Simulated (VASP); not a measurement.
## NiO: structure and properties in VASP

How well does PBE + D3(BJ) + U reproduce what experiment finds for NiO? The cell is relaxed first, and properties follow on it. The steps: full relaxation (PBE + D3(BJ) + U), single point with fields (PBE + D3(BJ) + U), band structure (PBE + D3(BJ) + U), total and projected DOS (PBE + D3(BJ) + U), zone-centre phonons (PBE + D3(BJ) + U), independent-particle dielectric function (PBE + D3(BJ) + U), core-level energies (PBE + D3(BJ) + U) and a single point (PBE + D3(BJ) + U), changed input. The start is a cell from a database of measured crystal structures.

Method: PBE with D3(BJ), DFT+U (Ni d 5 eV), spin-polarised from a ferromagnetic start (one magnetic atom a cell); plane waves and PAW (Ni, O), in the first sound run; inputs show where later runs differ, in VASP 6.6.1.

The experiments to compare with:

For NiO, rock salt (bulk NiO foil, from earlier work), “Plasma-assisted molecular beam epitaxy of NiO on GaN(00.1)” (2019, arxiv:1910.07810) quotes earlier work: lattice constant a (cubic lattice constant from (200) peak) 0.4176 nm [Measured on a bulk NiO foil, from the authors' earlier cited work; derived from a single …].

## Step 1: Starting point

Before any relaxation, the start is as follows. The structure is cubic, space group Fm-3m (No. 225). The conventional cell has a = 4.172 Å, b = 4.172 Å, c = 4.172 Å, α = 90.00°, β = 90.00°, γ = 90.00°. Ni has 6 O at 2.09 Å nearest. O has 6 Ni at 2.09 Å nearest. Farther neighbours and most contacts between anions are not listed.

As a file:

```cif
data_structure
_symmetry_space_group_name_H-M 'Fm-3m'
_symmetry_Int_Tables_number 225
_cell_length_a 4.1718
_cell_length_b 4.1718
_cell_length_c 4.1718
_cell_angle_alpha 90.000
_cell_angle_beta 90.000
_cell_angle_gamma 90.000
_cell_volume 72.61
loop_
_atom_site_label
_atom_site_type_symbol
_atom_site_symmetry_multiplicity
_atom_site_Wyckoff_symbol
_atom_site_fract_x
_atom_site_fract_y
_atom_site_fract_z
_atom_site_occupancy
Ni1 Ni 4 a 0.00000 0.00000 0.00000 1
O1 O 4 b 0.50000 0.00000 0.00000 1
```

## Step 2: Full relaxation (PBE + D3(BJ) + U)

The start need not lie at this functional's minimum. ISIF = 3 frees volume, shape and positions, and EDIFFG sets the threshold on forces and stress at which the search stops. PBE, the usual starting point, adds the gradient of the density. A dispersion term adds the long-range attraction that semilocal functionals lack. D3 with Becke-Johnson damping keeps a finite attraction at short range. A Hubbard U penalises fractional filling of the localised shell, which semilocal functionals favour.

Contents of INCAR:

```
SYSTEM = NiO
PREC = Accurate
ENCUT = 520
EDIFF = 1E-06
NELM = 100
ISMEAR = 0
SIGMA = 0.05
LREAL = .FALSE.
ALGO = Normal
GGA = PE
IVDW = 12
NBANDS = 15
ISPIN = 2
MAGMOM = 1 0
LDAU = .TRUE.
LDAUTYPE = 2
LDAUL = 2 -1
LDAUU = 5 0
LDAUJ = 0 0
LDAUPRINT = 1
LASPH = .TRUE.
LMAXMIX = 4
LORBIT = 11
LWAVE = .FALSE.
LCHARG = .FALSE.
KPAR = 2
IBRION = 2
NSW = 60
ISIF = 3
EDIFFG = -0.01
```

Contents of POSCAR:

```
NiO
1.0
    0.0000000000      2.0859016414      2.0859016414
    2.0859016414      0.0000000000      2.0859016414
    2.0859016414      2.0859016414      0.0000000000
Ni O
1 1
Direct
    0.0000000000      0.0000000000      0.0000000000
    0.5000000000      0.5000000000      0.5000000000
```

Contents of KPOINTS:

```
Automatic mesh
0
Gamma
8 8 8
0 0 0
```

PAW data sets: Ni and O (PBE family, release 64).

Started as:

```bash
> mpirun -np 2 vasp_std
```

What it wrote:

```text
[banner, memory and clock lines left out]
running    2 mpi-ranks, on    1 nodes
 distrk:  each k-point on    1 cores,    2 groups
 distr:  one band on    1 cores,    1 groups

 POSCAR found type information on POSCAR NiO
 POSCAR found :  2 types and       2 ions
 LDA part: xc-table for (Slater+PW92), standard interpolation
 POSCAR, INCAR and KPOINTS ok, starting setup
 FFT: planning ... GRIDC
 FFT: planning ... GRID_SOFT
 FFT: planning ... GRID
 WAVECAR not read
 entering main loop
       N       E                     dE             d eps       ncg     rms          rms(c)
DAV:   1     0.857229361682E+02    0.85723E+02   -0.75042E+03  1780   0.134E+03
DAV:   2    -0.505761659613E+01   -0.90781E+02   -0.79422E+02  1929   0.261E+02
DAV:   3    -0.990738557508E+01   -0.48498E+01   -0.47165E+01  1957   0.681E+01
DAV:   4    -0.994703644791E+01   -0.39651E-01   -0.39640E-01  2160   0.609E+00
DAV:   5    -0.994772160514E+01   -0.68516E-03   -0.68515E-03  2069   0.807E-01    0.167E+01
DAV:   6    -0.100049165572E+02   -0.57195E-01   -0.15386E+01  2028   0.787E+01    0.182E+01
DAV:   7    -0.100824625731E+02   -0.77546E-01   -0.13108E+00  1948   0.304E+01    0.904E+00
DAV:   8    -0.102551308176E+02   -0.17267E+00   -0.21166E-01  2046   0.494E+00    0.557E+00
DAV:   9    -0.103295928820E+02   -0.74462E-01   -0.47918E-02  2181   0.754E+00    0.446E-01
DAV:  10    -0.103345462805E+02   -0.49534E-02   -0.23143E-02  2308   0.218E+00    0.340E-01
DAV:  11    -0.103344883496E+02    0.57931E-04   -0.22217E-03  2254   0.111E+00    0.105E-01
DAV:  12    -0.103346931390E+02   -0.20479E-03   -0.18071E-04  2000   0.340E-01    0.456E-02
DAV:  13    -0.103347399835E+02   -0.46845E-04   -0.69590E-05  2517   0.181E-01    0.161E-02
DAV:  14    -0.103347444843E+02   -0.45008E-05   -0.16807E-05  2074   0.489E-02    0.549E-03
DAV:  15    -0.103347445497E+02   -0.65384E-07   -0.61891E-07  1118   0.133E-02
   1 F= -.10867380E+02 E0= -.10867380E+02  d E =-.108674E+02  mag=     2.0000
 curvature:   0.00 expect dE= 0.000E+00 dE for cont linesearch  0.000E+00
 trial: gam= 0.00000 g(F)=  0.501E-59 g(S)=  0.207E-02 ort = 0.000E+00 (trialstep = 0.100E+01)
 search vector abs. value=  0.207E-02
 bond charge predicted
       N       E                     dE             d eps       ncg     rms          rms(c)
DAV:   1    -0.103592608793E+02   -0.24516E-01   -0.26504E-01  1859   0.101E+01    0.106E+00
DAV:   2    -0.103412270694E+02    0.18034E-01   -0.37950E-02  1964   0.497E+00    0.680E-01
DAV:   3    -0.103400463850E+02    0.11807E-02   -0.23851E-03  1878   0.582E-01    0.444E-01
DAV:   4    -0.103398947338E+02    0.15165E-03   -0.15425E-04  1839   0.204E-01    0.159E-01
DAV:   5    -0.103397429006E+02    0.15183E-03   -0.93719E-05  2460   0.172E-01    0.435E-02
DAV:   6    -0.103397363895E+02    0.65111E-05   -0.34940E-05  1930   0.102E-01    0.136E-02
DAV:   7    -0.103397382391E+02   -0.18496E-05   -0.31412E-06  1745   0.283E-02    0.630E-03
DAV:   8    -0.103397390776E+02   -0.83857E-06   -0.15608E-06  1040   0.233E-02
   2 F= -.10867630E+02 E0= -.10867630E+02  d E =-.250064E-03  mag=     2.0000
 trial-energy change:   -0.000250  1 .order   -0.000171   -0.002071    0.001730
 step:   0.5755(harm=  0.5449)  dis= 0.00000  next Energy=   -10.867991 (dE=-0.611E-03)
 bond charge predicted
       N       E                     dE             d eps       ncg     rms          rms(c)
DAV:   1    -0.103415487522E+02   -0.18105E-02   -0.47243E-02  1866   0.426E+00    0.449E-01
DAV:   2    -0.103382965987E+02    0.32522E-02   -0.68062E-03  1950   0.209E+00    0.283E-01
DAV:   3    -0.103380836451E+02    0.21295E-03   -0.41493E-04  1839   0.236E-01    0.186E-01
DAV:   4    -0.103380557346E+02    0.27911E-04   -0.25416E-05  1861   0.852E-02    0.658E-02
DAV:   5    -0.103380298896E+02    0.25845E-04   -0.17560E-05  2414   0.734E-02    0.169E-02
DAV:   6    -0.103380296431E+02    0.24654E-06   -0.59438E-06  1867   0.432E-02
   3 F= -.10867985E+02 E0= -.10867985E+02  d E =-.604965E-03  mag=     2.0000
 curvature:  -0.27 expect dE=-0.194E-05 dE for cont linesearch -0.194E-05
 trial: gam= 0.00000 g(F)=  0.603E-63 g(S)=  0.715E-05 ort =-0.122E-03 (trialstep = 0.915E+00)
 search vector abs. value=  0.715E-05
 reached required accuracy - stopping structural energy minimisation
```

Wall time 44 s (2 MPI ranks of Intel Xeon Platinum 8375C at 2.90GHz (Ice Lake), shared host); peak memory 0.31 GiB.

Lines that name or quote the potential files are left out of all logs, and their timing lines are given in words.

Parts of OUTCAR (step 2):

```text
ion  position               nearest neighbor table
   1  0.000  0.000  0.000-   2 2.09   2 2.09   2 2.09   2 2.09   2 2.09   2 2.09
   2  0.500  0.500  0.500-   1 2.09   1 2.09   1 2.09   1 2.09   1 2.09   1 2.09

  LATTYP: Found a face centered cubic cell.
 ALAT       =     4.1718032828

 Subroutine GETGRP returns: Found 48 space group operations
 (whereof 48 operations were pure point group operations)

The static configuration has the point symmetry O_h .

 Found     29 irreducible k-points:

   k-points           NKPTS =     29   k-points in BZ     NKDIM =     29   number of bands    NBANDS=     15

   dimension x,y,z NGX =    24 NGY =   24 NGZ =   24
   dimension x,y,z NGXF=    48 NGYF=   48 NGZF=   48

   ENCUT  =  520.0 eV  38.22 Ry    6.18 a.u.   5.48  5.48  5.48*2*pi/ulx,y,z

   NELECT =      16.0000    total number of electrons

 k-points in reciprocal lattice and weights: Automatic mesh
   0.00000000  0.00000000  0.00000000       0.002
   0.12500000  0.00000000  0.00000000       0.016
   0.25000000  0.00000000  0.00000000       0.016
   0.37500000  0.00000000  0.00000000       0.016
   0.50000000  0.00000000  0.00000000       0.008
   0.12500000  0.12500000  0.00000000       0.012
   0.25000000  0.12500000  0.00000000       0.047
   0.37500000  0.12500000  0.00000000       0.047
   0.50000000  0.12500000  0.00000000       0.047
[...]
-0.37500000  0.50000000  0.12500000       0.023
  -0.25000000  0.50000000  0.25000000       0.012

 Edisp (eV)   -0.52789

atom =   1  type =  1  l = 2

 onsite density matrix

spin component  1

  0.9800  0.0000  0.0000  0.0000 -0.0000
  0.0000  0.9800  0.0000 -0.0000  0.0000
  0.0000  0.0000  1.0307  0.0000 -0.0000
  0.0000 -0.0000  0.0000  0.9800  0.0000
 -0.0000  0.0000 -0.0000  0.0000  1.0307

spin component  2

  0.9780  0.0000 -0.0000  0.0000  0.0000
  0.0000  0.9780  0.0000 -0.0000 -0.0000
 -0.0000  0.0000  0.1533  0.0000 -0.0000
  0.0000 -0.0000  0.0000  0.9780 -0.0000
  0.0000 -0.0000 -0.0000 -0.0000  0.1533

 occupancies and eigenvectors

  o =  0.1533  v =  0.0000  0.0000  0.0000  0.0000  0.0000  0.0000 -0.0000  0.0043  0.0000  1.0000      0.0000  0.0000  0.0000  0.0000  0.0000  0.0000  0.0000  0.0000  0.0000  0.0000
  o =  0.1533  v =  0.0000  0.0000  0.0000  0.0000  0.0000  0.0000  0.0000  1.0000  0.0000 -0.0043      0.0000  0.0000  0.0000  0.0000  0.0000  0.0000  0.0000  0.0000  0.0000  0.0000
  o =  0.9780  v =  0.0000  0.0000  0.0000  0.0000  0.0000  0.0000 -0.9978 -0.0000 -0.0663 -0.0000      0.0000  0.0000  0.0000  0.0000  0.0000  0.0000  0.0000  0.0000  0.0000  0.0000
  o =  0.9780  v =  0.0000  0.0000  0.0000  0.0000  0.0000  0.0000 -0.0663 -0.0000  0.9978 -0.0000      0.0000  0.0000  0.0000  0.0000  0.0000  0.0000  0.0000  0.0000  0.0000  0.0000
  o =  0.9780  v =  0.0000  0.0000  0.0000  0.0000  0.0000  1.0000  0.0000  0.0000  0.0000  0.0000      0.0000  0.0000  0.0000  0.0000  0.0000  0.0000  0.0000  0.0000  0.0000  0.0000
  o =  0.9800  v =  0.0000  0.9989  0.0000  0.0467 -0.0000  0.0000  0.0000  0.0000  0.0000  0.0000      0.0000  0.0000  0.0000  0.0000  0.0000  0.0000  0.0000  0.0000  0.0000  0.0000
  o =  0.9800  v =  0.0000 -0.0467  0.0000  0.9989  0.0000  0.0000  0.0000  0.0000  0.0000  0.0000      0.0000  0.0000  0.0000  0.0000  0.0000  0.0000  0.0000  0.0000  0.0000  0.0000
  o =  0.9800  v =  1.0000  0.0000  0.0000  0.0000  0.0000  0.0000  0.0000  0.0000  0.0000  0.0000      0.0000  0.0000  0.0000  0.0000  0.0000  0.0000  0.0000  0.0000  0.0000  0.0000
  o =  1.0307  v =  0.0000 -0.0000 -0.0507  0.0000 -0.9987  0.0000  0.0000  0.0000  0.0000  0.0000      0.0000  0.0000  0.0000  0.0000  0.0000  0.0000  0.0000  0.0000  0.0000  0.0000
  o =  1.0307  v =  0.0000  0.0000 -0.9987 -0.0000  0.0507  0.0000  0.0000  0.0000  0.0000  0.0000      0.0000  0.0000  0.0000  0.0000  0.0000  0.0000  0.0000  0.0000  0.0000  0.0000

 average (electrostatic) potential at core
       1 -84.4058       2 -67.5731

 E-fermi :   7.1862

 spin component 1
 k-point     1 :       0.0000    0.0000    0.0000
  band No.  band energies     occupation
    ...
      5       2.4124      1.00000
      6       2.4124      1.00000
      7       5.2877      1.00000
      8       5.2877      1.00000
      9       5.2877      1.00000
     10       9.4637      0.00000
     11      25.1122      0.00000
     12      25.1123      0.00000
     13      25.1123      0.00000
     14      25.7527      0.00000
    ...

 k-point     2 :       0.1250    0.0000    0.0000
  band No.  band energies     occupation
    ...
      5       2.4574      1.00000
      6       2.4574      1.00000
      7       4.5534      1.00000
      8       5.6016      1.00000
      9       5.6016      1.00000
     10      10.5155      0.00000
     11      22.1701      0.00000
     12      24.9141      0.00000
     13      24.9141      0.00000
     14      27.7657      0.00000
    ...

 k-point     3 :       0.2500    0.0000    0.0000
  band No.  band energies     occupation
    ...
      5       2.6394      1.00000
      6       2.6395      1.00000
      7       3.9928      1.00000
      8       6.2282      1.00000
      9       6.2283      1.00000
     10      12.2331      0.00000
     11      19.5768      0.00000
     12      23.6258      0.00000
     13      23.6258      0.00000
     14      27.8284      0.00000
    ...

 k-point     4 :       0.3750    0.0000    0.0000
  band No.  band energies     occupation
    ...
      5       2.8549      1.00000
      6       2.8549      1.00000
      7       4.0378      1.00000
      8       6.7547      1.00000
      9       6.7547      1.00000
     10      13.3006      0.00000
     11      18.1604      0.00000
     12      22.2772      0.00000
     13      22.2772      0.00000
     14      27.8170      0.00000
    ...

 k-point     5 :       0.5000    0.0000    0.0000
  band No.  band energies     occupation
    ...
      5       2.9489      1.00000
      6       2.9490      1.00000
      7       4.1238      1.00000
      8       6.9557      1.00000
      9       6.9557      1.00000
     10      13.4954      0.00000
     11      17.8800      0.00000
     12      21.7636      0.00000
     13      21.7636      0.00000
     14      27.9343      0.00000
    ...

 k-point     6 :       0.1250    0.1250    0.0000
  band No.  band energies     occupation
    ...
      5       2.3791      1.00000
      6       2.3791      1.00000
      7       4.9427      1.00000
      8       5.2933      1.00000
      9       5.2933      1.00000
     10      10.8947      0.00000
     11      22.2543      0.00000
     12      24.4920      0.00000
     13      24.4920      0.00000
     14      25.2199      0.00000
    ...

 Edisp (eV)   -0.52996

  Total      -0.00994    -0.00994    -0.00994     0.00000     0.00000    -0.00000
  in kB      -0.87152    -0.87152    -0.87152     0.00000     0.00000    -0.00000
  external pressure =       -0.87 kB  Pullay stress =        0.00 kB

  energy-cutoff  :      520.00
  volume of cell :       18.28
      direct lattice vectors                 reciprocal lattice vectors
    -0.000000000  2.090800282  2.090800282    -0.239142880  0.239142880  0.239142880
     2.090800282  0.000000000  2.090800282     0.239142880 -0.239142880  0.239142880
     2.090800282  2.090800282  0.000000000     0.239142880  0.239142880 -0.239142880

 POSITION                                       TOTAL-FORCE (eV/Angst)
 -----------------------------------------------------------------------------------
      0.00000      0.00000      0.00000         0.000000      0.000000      0.000000
      2.09080      2.09080      2.09080         0.000000     -0.000000     -0.000000
 -----------------------------------------------------------------------------------
    total drift:                                0.000000     -0.000000     -0.000000

  FREE ENERGIE OF THE ION-ELECTRON SYSTEM (eV)
  ---------------------------------------------------
  free  energy   TOTEN  =       -10.8679852824 eV

  energy  without entropy=      -10.8679852824  energy(sigma->0) =      -10.86798528

 reached required accuracy - stopping structural energy minimisation

 total charge
# of ion       s       p       d       tot
------------------------------------------
    1        0.342   0.421   8.216   8.979
    2        1.548   3.476   0.000   5.025
--------------------------------------------------
tot          1.891   3.897   8.216  14.003

 magnetization (x)
# of ion       s       p       d       tot
------------------------------------------
    1        0.011   0.014   1.759   1.784
    2        0.020   0.180   0.000   0.201
--------------------------------------------------
tot          0.032   0.194   1.759   1.985

[... 6 further parts left out ...]
```

The cell holds one magnetic atom, so no antiferromagnetic order fits into it. Experiment finds antiferromagnetic order in this phase (below 523 K, arxiv:1210.6675), so this ferromagnetic run describes another state. The gap is read on the k-mesh alone, so it is an upper bound where the band edges lie off the mesh. Direct gaps are counted within one spin. The valence top and the conduction bottom belong to opposite spins. The run keeps the 48 symmetry operations of its start, so it cannot find a distortion of lower symmetry.

The steps of the relaxation:

| step | energy less that of the first step (eV) | largest force (eV/Å) | pressure (GPa) | volume (Å³) |
| --- | --- | --- | --- | --- |
| 1 | 0.0000 | 0.0000 | 1.49 | 18.15 |
| 2 | -0.0002 | 0.0000 | -1.23 | 18.37 |
| 3 | -0.0006 | 0.0000 | -0.09 | 18.28 |

| conventional cell, symmetrised | before | after | change |
| --- | --- | --- | --- |
| a (Å) | 4.172 | 4.182 | +0.2 % |
| b (Å) | 4.172 | 4.182 | +0.2 % |
| c (Å) | 4.172 | 4.182 | +0.2 % |
| volume (Å³/atom) | 9.08 | 9.14 | +0.7 % |

The relaxed structure:

```xyz
2
Lattice="0.0000 2.0908 2.0908 2.0908 0.0000 2.0908 2.0908 2.0908 0.0000" Properties=species:S:1:pos:R:3 pbc="T T T"
Ni    0.0000    0.0000    0.0000
O     2.0908    2.0908    2.0908
```

This step gave:

```
electrons                                         : 16
bands                                             : 15
irreducible k-points                              : 29
symmetry operations                               : 48
free energy (TOTEN)                               : -10.87 eV
Fermi energy                                      : 7.186 eV
pressure                                          : -0.08715 GPa
moment of the cell, from the last line of the log : 2 μB
metallic                                          : no
valence top at k                                  : 0.5, 0, 0
conduction bottom at k                            : 0, 0, 0
least direct gap on the k-mesh, within one spin   : 3.155 eV
SCF cycles over all ionic steps                   : 29
gap on the k-mesh                                 : 1.892 eV
```

Spin moment in the PAW sphere by atom:

| atom | spin moment in the PAW sphere (μB) |
| --- | --- |
| Ni1 | 1.78 |
| O2 | 0.20 |

It ends with forces that vanish by symmetry and a pressure of -0.09 GPa. The volume lies +0.7 % from that of the database's start.

(Part 1 of 7 ends here.)

[Lines on the potential files, build, host, timing and source positions are cut from VASP's logs without a mark.]

[Logs are printed without paths, hosts, clocks, repeated set-up lines and the standing remarks that a program may print on its own settings, such as how far it seeks lower states.]

[Hosts, paths, dates, database ids (printed as entryN), source tags and the programs' standing remarks are cut or masked in the printed files.]

[A measured line is paired with the nearest computed mode of its activity, which favours agreement.]

[In band tables of VASP the shares of atoms and orbitals are scaled to a sum of 1 inside the atoms' spheres.]
